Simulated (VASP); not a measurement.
# Mo2Rh (Fm-3m) in VASP: a series of runs, part 2 of 2

VASP 6.6.1.

## 3. Relaxation of cell and atoms, PBE

The input, INCAR:

```
PREC = Accurate
ENCUT = 500
EDIFF = 1E-7
ISMEAR = 0
SIGMA = 0.1
LREAL = F
LASPH = T
NELM = 120
ALGO = Normal
ISIF = 3
LWAVE = F
LCHARG = F
GGA = PE
IBRION = 2
NSW = 100
EDIFFG = -0.01
GGA_COMPAT = F
NELMIN = 4
```

The input, KPOINTS:

```
Automatic mesh
0
Gamma
  14 14 14
```

The input, POSCAR:

```
Mo2Rh
1.0
    0.0000000000      2.9933536426      2.9933536426
    2.9933536426      0.0000000000      2.9933536426
    2.9933536426      2.9933536426      0.0000000000
Mo Rh
2 1
Direct
    0.7500000000      0.7500000000      0.7500000000
    0.2500000000      0.2500000000      0.2500000000
    0.0000000000      0.0000000000      0.0000000000
```

Potentials or basis: VASP PAW PBE potentials, release 64 (Mo_sv, Rh_pv).

Launch:

```
cat potpaw_PBE.64/Mo_sv/POTCAR potpaw_PBE.64/Rh_pv/POTCAR > POTCAR
mpirun -np 1 vasp_std > vasp.out
```

OUTCAR:

```text
PREC = Accurate
   ENCUT = 500
   EDIFF = 1E-7
   ISMEAR = 0
   LREAL = F
   LASPH = T
   NELM = 120
   ISIF = 3
   GGA = PE
   IBRION = 2
   NSW = 100
   EDIFFG = -0.01
   NELMIN = 4

 ion  position               nearest neighbor table
   1  0.750  0.750  0.750-   3 2.59   3 2.59   3 2.59   3 2.59   2 2.99   2 2.99   2 2.99   2 2.99
                             2 2.99   2 2.99
   2  0.250  0.250  0.250-   3 2.59   3 2.59   3 2.59   3 2.59   1 2.99   1 2.99   1 2.99   1 2.99
                             1 2.99   1 2.99
   3  0.000  0.000  0.000-   1 2.59   1 2.59   1 2.59   2 2.59   2 2.59   2 2.59   1 2.59   2 2.59

  LATTYP: Found a face centered cubic cell.
 ALAT       =     5.9867072852

  Lattice vectors:

 A1 = (   0.0000000000,   2.9933536426,   2.9933536426)
 A2 = (   2.9933536426,   0.0000000000,   2.9933536426)
 A3 = (   2.9933536426,   2.9933536426,   0.0000000000)

Analysis of symmetry for initial positions (statically):
=====================================================================
 Subroutine PRICEL returns:
 Original cell was already a primitive cell.

 Routine SETGRP: Setting up the symmetry group for a
 face centered cubic supercell.

 Subroutine GETGRP returns: Found 48 space group operations
 (whereof 48 operations were pure point group operations)
 out of a pool of 48 trial point group operations.

The static configuration has the point symmetry O_h .

Analysis of symmetry for dynamics (positions and initial velocities):
=====================================================================
 Subroutine PRICEL returns:
 Original cell was already a primitive cell.

 Routine SETGRP: Setting up the symmetry group for a
 face centered cubic supercell.

 Subroutine GETGRP returns: Found 48 space group operations
 (whereof 48 operations were pure point group operations)
 out of a pool of 48 trial point group operations.

The dynamic configuration has the point symmetry O_h .

 Subroutine INISYM returns: Found 48 space group operations
 (whereof 48 operations are pure point group operations),
 and found     1 'primitive' translations

----------------------------------------------------------------------------------------

                                     Primitive cell

  volume of cell :      53.6419

  direct lattice vectors                    reciprocal lattice vectors
     0.000000000  2.993353643  2.993353643    -0.167036729  0.167036729  0.167036729
     2.993353643  0.000000000  2.993353643     0.167036729 -0.167036729  0.167036729
     2.993353643  2.993353643  0.000000000     0.167036729  0.167036729 -0.167036729

  length of vectors
     4.233241318  4.233241318  4.233241318     0.289316101  0.289316101  0.289316101

  position of ions in fractional coordinates (direct lattice)
     0.750000000  0.750000000  0.750000000
     0.250000000  0.250000000  0.250000000
     0.000000000  0.000000000  0.000000000

  ion indices of the primitive-cell ions
   primitive index   ion index
                 1           1
                 2           2
                 3           3

----------------------------------------------------------------------------------------

 KPOINTS: Automatic mesh

Automatic generation of k-mesh.
 Grid dimensions read from file:
 generate k-points for:   14   14   14

 Generating k-lattice:

  Cartesian coordinates                     Fractional coordinates (reciprocal lattice)
    -0.011931195  0.011931195  0.011931195     0.071428571  0.000000000  0.000000000
     0.011931195 -0.011931195  0.011931195     0.000000000  0.071428571  0.000000000
     0.011931195  0.011931195 -0.011931195     0.000000000  0.000000000  0.071428571

  Length of vectors
     0.020665436  0.020665436  0.020665436

  Shift w.r.t. Gamma in fractional coordinates (k-lattice)
     0.000000000  0.000000000  0.000000000

 Subroutine IBZKPT returns following result:
 ===========================================

 Found    104 irreducible k-points:

 Following reciprocal coordinates:
            Coordinates               Weight
  0.000000  0.000000  0.000000      1.000000
  0.071429  0.000000  0.000000      8.000000
  0.142857  0.000000  0.000000      8.000000
  0.214286  0.000000  0.000000      8.000000
  0.285714  0.000000  0.000000      8.000000
  0.357143  0.000000  0.000000      8.000000
[... 16 lines left out ...]
  0.214286  0.142857  0.000000     24.000000
  0.285714  0.142857  0.000000     24.000000
 [... further k-points ...]
   k-points           NKPTS =    104   k-points in BZ     NKDIM =    104   number of bands    NBANDS=     25
   number of dos      NEDOS =    301   number of ions     NIONS =      3
   total plane-waves  NPLWV =  32768
   dimension x,y,z NGX =    32 NGY =   32 NGZ =   32
   dimension x,y,z NGXF=    64 NGYF=   64 NGZF=   64
   ions per type =               2   1
   NGX,Y,Z   is equivalent  to a cutoff of  12.57, 12.57, 12.57 a.u.
   NGXF,Y,Z  is equivalent  to a cutoff of  25.13, 25.13, 25.13 a.u.
 SYSTEM =  unknown system
   PREC   = accura    normal or accurate (medium, high low for compatibility)
   ISTART =      0    job   : 0-new  1-cont  2-samecut
   ICHARG =      2    charge: 1-file 2-atom 10-const
   ISPIN  =      1    spin polarized calculation?
   LNONCOLLINEAR =      F non collinear calculations
   LSORBIT =      F    spin-orbit coupling
   LASPH  =      T    aspherical Exc in radial PAW
   ENCUT  =  500.0 eV  36.75 Ry    6.06 a.u.   7.72  7.72  7.72*2*pi/ulx,y,z
   NELM   =    120;   NELMIN=  4; NELMDL= -5     # of ELM steps
   EDIFF  = 0.1E-06   stopping-criterion for ELM
   LREAL  =      F    real-space projection
   EDIFFG = -.1E-01   stopping-criterion for IOM
   NSW    =    100    number of steps for IOM
   IBRION =      2    ionic relax: 0-MD 1-quasi-New 2-CG
   NFREE  =      1    steps in history (QN), initial steepest desc. (CG)
   ISIF   =      3    stress and relaxation
   ISYM   =      2    0-nonsym 1-usesym 2-fastsym
   POTIM  = 0.5000    time-step for ionic-motion
   TEBEG  =    0.0;   TEEND  =   0.0 temperature during run
   PSTRESS=    0.0 pullay stress
   NELECT =      43.0000    total number of electrons
   NUPDOWN=      -1.0000    fix difference up-down
   EMIN   =  10.00;   EMAX   =-10.00  energy-range for DOS
   EFERMI =   0.00;   METHOD = LEGACY
   ISMEAR =     0;   SIGMA  =   0.10  broadening in eV -4-tet -1-fermi 0-gaus
   EFERMI_NEDOS =   21; number of points for ismear=-14 and -15
   IALGO  =     38    algorithm
   IMIX   =      4    mixing-type and parameters
     AMIX     =   0.40;   BMIX     =  1.00
     AMIX_MAG =   1.60;   BMIX_MAG =  1.00
  volume/ion in A,a.u.               =      17.88       120.66
  Fermi-wavevector in a.u.,A,eV,Ry     =   1.520768  2.873835 31.466673  2.312735
  Thomas-Fermi vector in A             =   2.629574
   LORBIT       =      0    0 simple, 1 ext, 2 COOP (PROOUT), +10 PAW based schemes
   GGA     = PE    functional components
   LHFCALC =     F    Hartree Fock is set to
   AEXX    =    0.0000 exact exchange contribution
   IVDW    =     0    specifies the selected vdW correction
   LEPSILON=     F    determine dielectric tensor
   LRPA    =     F    only Hartree local field effects (RPA)
 conjugate gradient relaxation of ions
 non-spin polarized calculation
 Gauss-broadening in eV      SIGMA  =   0.10
  energy-cutoff  :      500.00
  volume of cell :       53.64
 maximum number of plane-waves:      1381
   NGX = 15   NGY = 15   NGZ = 15

 number of electron      43.0000001 magnetization

 Free energy of the ion-electron system (eV)
  ---------------------------------------------------
  ext. energy  EPLUGINS =         0.00000000
  ---------------------------------------------------
  free energy    TOTEN  =       -26.88188277 eV

  energy without entropy =      -26.86763041  energy(sigma->0) =      -26.87475659

 E-fermi :   9.9274     XC(G=0): -12.3597

 val. band max:        9.9177130429   @ k =   0.1429   0.0714   0.0000
 cond. band min:       9.9280269627   @ k =  -0.3571   0.3571   0.0714
 fundamental gap:      0.0103139198
 Fermi energy:         9.9274081502

 k-point     1 :       0.0000    0.0000    0.0000
  band No.  band energies     occupation
      1     -51.1944      2.00000
      2     -51.0818      2.00000
      3     -37.3191      2.00000
      4     -37.3191      2.00000
      5     -37.3191      2.00000
      6     -25.3936      2.00000
[... 661 lines left out ...]
     24      10.9787      0.00000
     25      11.1469      0.00000

 [... further k-points ...]

------------------------ aborting loop because EDIFF is reached ----------------------------------------

  FORCE on cell =-STRESS in cart. coord.  units (eV):
  Direction    XX          YY          ZZ          XY          YZ          ZX
  --------------------------------------------------------------------------------------
  -------------------------------------------------------------------------------------
  Total       -0.0273739     -0.0273739     -0.0273739      0.0000000      0.0000000      0.0000000
  in kB       -0.8176031     -0.8176031     -0.8176031      0.0000000      0.0000000      0.0000000
  external PRESSURE =      -0.8176031 kB  Pullay stress =       0.0000000 kB

 VOLUME and BASIS-vectors are now :
 -----------------------------------------------------------------------------
  energy-cutoff  :      500.00
  volume of cell :       53.64
      direct lattice vectors                 reciprocal lattice vectors
     0.000000000  2.993353643  2.993353643    -0.167036729  0.167036729  0.167036729
     2.993353643  0.000000000  2.993353643     0.167036729 -0.167036729  0.167036729
     2.993353643  2.993353643  0.000000000     0.167036729  0.167036729 -0.167036729

 POSITION                                       TOTAL-FORCE (eV/Angst)
 -----------------------------------------------------------------------------------
      4.49003      4.49003      4.49003         0.000000      0.000000      0.000000
      1.49668      1.49668      1.49668        -0.000000     -0.000000     -0.000000
      0.00000      0.00000      0.00000         0.000000      0.000000      0.000000
 -----------------------------------------------------------------------------------
    total drift:                                0.000000     -0.000000      0.000000

  FREE ENERGIE OF THE ION-ELECTRON SYSTEM (eV)
  ---------------------------------------------------
  free  energy   TOTEN  =       -26.8818827668 eV

  energy  without entropy=      -26.8676304117  energy(sigma->0) =      -26.87475659

 reached required accuracy - stopping structural energy minimisation
```

Run time: 87 s. Hardware: 1 thread of Intel Xeon Platinum 8259CL at 2.50GHz (Skylake/Cascade Lake), shared host; peak memory 0.26 GiB.

Results:

```
Free energy             : -26.8819 eV
Pressure after relaxing : -0.1 GPa
Band gap on the k mesh  : zero (an odd number of electrons rules out a gap without spin polarisation)
```

Final structure:
```yaml
crystal:
  lattice:
    - [0.00000, 2.99335, 2.99335]
    - [2.99335, 0.00000, 2.99335]
    - [2.99335, 2.99335, 0.00000]
  atoms:
    - { symbol: Mo, position: [0.75000, 0.75000, 0.75000] }
    - { symbol: Mo, position: [0.25000, 0.25000, 0.25000] }
    - { symbol: Rh, position: [0.00000, 0.00000, 0.00000] }
```

Caveat: the relaxation stopped at its first step, so nothing moved.
